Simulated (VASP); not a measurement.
# KBaYB6O12 (P1) in VASP: notebook, part 2 of 2

VASP 6.6.1. Earlier steps stand in the parts before.

## Step 3: Single point, PBEsol

INCAR

```
PREC = Accurate ; ENCUT = 520
EDIFF = 1E-6 ; ISMEAR = -1
SIGMA = 0.05 ; LREAL = Auto
LASPH = T ; NELM = 60
ALGO = Normal ; ISIF = 2
LWAVE = F ; LCHARG = T
GGA = PS ; LELF = T
LVHAR = T ; NBANDS = 76
```

KPOINTS

```
Automatic mesh
0
Gamma
  2 2 2
```

POSCAR

```
KBaYB6O12
1.0
    3.6215000000      2.0908740000      5.9797560000
   -3.6215000000      2.0908740000      5.9797560000
    0.0000000000     -4.1817480000      5.9797560000
K Ba Y B O
1 1 1 6 12
Direct
    0.2825848167      0.2441753179      0.1771481853
    0.8064570102      0.7693729291      0.7726103650
   -0.0061578003     -0.0172305602      0.0298434734
    0.2389170899      0.3687527934      0.6411101672
    0.3650618852      0.6186032355      0.2489437014
    0.6251372915      0.2381981778      0.3772168208
    0.6961066876      0.6917714674      0.3603704358
    0.6491903158      0.4092068836      0.7485327155
    0.3399801352      0.7369427197      0.6627635136
    0.3139983511      0.8420392181      0.0968563616
    0.8174939339      0.0786840485      0.3471503407
    0.0663021297      0.3295079836      0.8373505708
    0.7209292740      0.2010065901      0.8875359605
    0.1305530704      0.8680375381      0.7309448441
    0.8215115459      0.7450791284      0.1287126124
    0.4775342086      0.2097722316      0.5957726687
    0.1939076743      0.5770638251      0.4632761856
    0.5634110776      0.4483206455      0.2083347813
    0.4586719125      0.8170317081      0.4329614152
    0.7959955169      0.5049835053      0.5368049945
    0.4349072659      0.5467946054      0.7935712335
```

Potentials or basis: VASP PAW PBE potentials, release 64 (K_sv, Ba_sv, Y_sv, B, O).

On the command line:

```sh
cat potpaw_PBE.64/K_sv/POTCAR potpaw_PBE.64/Ba_sv/POTCAR potpaw_PBE.64/Y_sv/POTCAR potpaw_PBE.64/B/POTCAR potpaw_PBE.64/O/POTCAR > POTCAR
mpirun -np 1 vasp_std > vasp.out
```

OUTCAR:

```text
PREC = Accurate
   ENCUT = 520
   EDIFF = 1E-6
   ISMEAR = -1
   LREAL = Auto
   LASPH = T
   NELM = 60
   ISIF = 2
   GGA = PS

 ion  position               nearest neighbor table
   1  0.283  0.244  0.177-  21 2.65  19 2.70  13 2.76
   2  0.806  0.769  0.773-  15 2.57  14 2.64  12 2.70  11 2.75  17 2.79  16 2.98  10 3.08  18 3.11
                             4 3.14  20 3.22   6 3.32  13 3.34   9 3.46   3 3.94   3 4.44
   3  0.994  0.983  0.030-  13 2.19  10 2.23  15 2.27  11 2.28  14 2.29  12 2.38   7 3.04   5 3.12
                             6 3.15   9 3.19   2 3.94   2 4.44
   4  0.239  0.369  0.641-  12 1.36  17 1.42  16 1.50   2 3.14
   5  0.365  0.619  0.249-  18 1.36  10 1.41  17 1.42   3 3.12
   6  0.625  0.238  0.377-  11 1.29  16 1.38  18 1.42   3 3.15   2 3.32
   7  0.696  0.692  0.360-  15 1.40  19 1.44  20 1.49   3 3.04
   8  0.649  0.409  0.749-  13 1.33  21 1.33  20 1.42
   9  0.340  0.737  0.663-  21 1.29  14 1.31  19 1.40   3 3.19   2 3.46
  10  0.314  0.842  0.097-   5 1.41   3 2.23   2 3.08
  11  0.817  0.079  0.347-   6 1.29   3 2.28   2 2.75
  12  0.066  0.330  0.837-   4 1.36   3 2.38   2 2.70
  13  0.721  0.201  0.888-   8 1.33   3 2.19   1 2.76   2 3.34
  14  0.131  0.868  0.731-   9 1.31   3 2.29   2 2.64
  15  0.822  0.745  0.129-   7 1.40   3 2.27   2 2.57
  16  0.478  0.210  0.596-   6 1.38   4 1.50   2 2.98
  17  0.194  0.577  0.463-   5 1.42   4 1.42   2 2.79
  18  0.563  0.448  0.208-   5 1.36   6 1.42   2 3.11
  19  0.459  0.817  0.433-   9 1.40   7 1.44   1 2.70
  20  0.796  0.505  0.537-   8 1.42   7 1.49   2 3.22
  21  0.435  0.547  0.794-   9 1.29   8 1.33   1 2.65

  LATTYP: Found a trigonal (rhomboedric) cell.
 ALAT       =     7.2968827696
 COS(alpha) =     0.5073570902

  Lattice vectors:

 A1 = (   3.6215000000,   2.0908740000,   5.9797560000)
 A2 = (  -3.6215000000,   2.0908740000,   5.9797560000)
 A3 = (   0.0000000000,  -4.1817480000,   5.9797560000)

Analysis of symmetry for initial positions (statically):
=====================================================================
 Subroutine PRICEL returns:
 Original cell was already a primitive cell.

 Routine SETGRP: Setting up the symmetry group for a
[... 166 lines left out ...]
   GGA     = PS    functional components
   LHFCALC =     F    Hartree Fock is set to
   AEXX    =    0.0000 exact exchange contribution
   IVDW    =     0    specifies the selected vdW correction
   LEPSILON=     F    determine dielectric tensor
   LRPA    =     F    only Hartree local field effects (RPA)
 non-spin polarized calculation
  energy-cutoff  :      520.00
  volume of cell :      271.68
 maximum number of plane-waves:      7355
   NGX = 27   NGY = 27   NGZ = 27

 number of electron     120.0000000 magnetization

 Free energy of the ion-electron system (eV)
  ---------------------------------------------------
  ext. energy  EPLUGINS =         0.00000000
  ---------------------------------------------------
  free energy    TOTEN  =      -169.37166903 eV

  energy without entropy =     -169.37166903  energy(sigma->0) =     -169.37166903

 E-fermi :   1.6586     XC(G=0):  -9.4635

 val. band max:        0.3653305764   @ k =   0.5000   0.5000   0.5000
 cond. band min:       4.6456477747   @ k =   0.0000   0.0000   0.0000
 fundamental gap:      4.2803171983
 Fermi energy:         1.6586427187

 k-point     1 :       0.0000    0.0000    0.0000
  band No.  band energies     occupation
      1     -39.2853      2.00000
      2     -27.3850      2.00000
      3     -24.4192      2.00000
      4     -20.6062      2.00000
      5     -20.1816      2.00000
      6     -19.8059      2.00000
[... 589 lines left out ...]
     71       8.0062      0.00000
     72       8.1271      0.00000
 [bands above 72 left out]

------------------------ aborting loop because EDIFF is reached ----------------------------------------

  FORCE on cell =-STRESS in cart. coord.  units (eV):
  Direction    XX          YY          ZZ          XY          YZ          ZX
  --------------------------------------------------------------------------------------
  -------------------------------------------------------------------------------------
  Total        5.2611241     -0.1831699     -3.1548995      4.4070568      0.5803816      0.9306900
  in kB       31.0268770     -1.0802232    -18.6056585     25.9901125      3.4227339      5.4886374
  external PRESSURE =       3.7803318 kB  Pullay stress =       0.0000000 kB

 VOLUME and BASIS-vectors are now :
 -----------------------------------------------------------------------------
  energy-cutoff  :      520.00
  volume of cell :      271.68
      direct lattice vectors                 reciprocal lattice vectors
     3.621500000  2.090874000  5.979756000     0.138064338  0.079711483  0.055743635
    -3.621500000  2.090874000  5.979756000    -0.138064338  0.079711483  0.055743635
     0.000000000 -4.181748000  5.979756000     0.000000000 -0.159422965  0.055743635

 POSITION                                       TOTAL-FORCE (eV/Angst)
 -----------------------------------------------------------------------------------
      0.13910      0.36060      4.20920        -0.016583     -0.415871     -0.556899
      0.13430      0.06400     14.04310        -0.643685     -0.214780      0.142807
      0.04010      4.00805     11.99811        -0.382877      1.030999      0.089409
     -0.47020     -1.41040      7.46740         0.797868     -0.713687     -0.066236
     -0.91820      1.01570      7.37070        -3.424226      1.126677      1.059487
      1.40130      0.22770      7.41820        -1.456664      0.076863      0.748780
[... 13 lines left out ...]
      1.05390      0.47540     10.98950        -1.339415      1.742905     -0.960283
     -0.40520     -1.26590     10.61570         1.150136     -3.739343      0.293494
 -----------------------------------------------------------------------------------
    total drift:                               -0.000920      0.001278      0.004599

  FREE ENERGIE OF THE ION-ELECTRON SYSTEM (eV)
  ---------------------------------------------------
  free  energy   TOTEN  =      -169.3716690284 eV

  energy  without entropy=     -169.3716690284  energy(sigma->0) =     -169.37166903
```

stdout:

```text
POSCAR found type information on POSCAR K BaY B O
 POSCAR found :  5 types and      21 ions
 scaLAPACK will be used
 -----------------------------------------------------------------------------
|                                                                             |
|                                                                             |
|     You enforced a specific xc type in the INCAR file but a different       |
|     I HOPE YOU KNOW WHAT YOU ARE DOING!                                     |
|                                                                             |
 -----------------------------------------------------------------------------

 LDA part: xc-table for (Slater+PW92), standard interpolation
 POSCAR, INCAR and KPOINTS ok, starting setup
 FFT: planning ... GRIDC
 FFT: planning ... GRID_SOFT
 FFT: planning ... GRID
 WAVECAR not read
 entering main loop
```

Wall time 3.1 min (1 thread of Intel Xeon 6975P-C (Granite Rapids), shared host); peak memory 0.49 GiB.

What came out:

```
Free energy            : -169.3717 eV
Pressure               : 0.4 GPa
Largest force          : 4.459 eV/Å
Band gap on the k mesh : 4.28 eV (least direct gap 4.29 eV)
```

Forces in eV/Å, atoms in the order of the input:
```
K   -0.017 -0.416 -0.557
Ba  -0.644 -0.215  0.143
Y   -0.383  1.031  0.089
B    0.798 -0.714 -0.066
B   -3.424  1.127  1.059
B   -1.457  0.077  0.749
B    0.559  0.712 -0.600
B    3.072  0.919  0.276
B   -3.580  2.577 -0.647
O    2.386 -1.302 -0.939
O    2.237  1.022 -0.859
O    1.208  1.230  0.235
O   -0.966  0.158 -0.027
O   -1.076 -0.629  0.434
O    0.049 -3.414  1.674
O   -2.989 -1.617 -0.541
O    1.142 -0.140 -0.010
O    0.899  0.382 -0.278
O    2.376  1.206  0.534
O   -1.339  1.743 -0.960
O    1.150 -3.739  0.293
```

Stress tensor (GPa, compression positive):
```
 3.10  2.60  0.55
 2.60 -0.11  0.34
 0.55  0.34 -1.86
```

Caveat: the k points lie up to 0.53 Å⁻¹ apart; the PAW data sets were made with another functional, which shifts forces and pressure a little; spin-orbit coupling is left out, which moves the levels of the heavy elements.
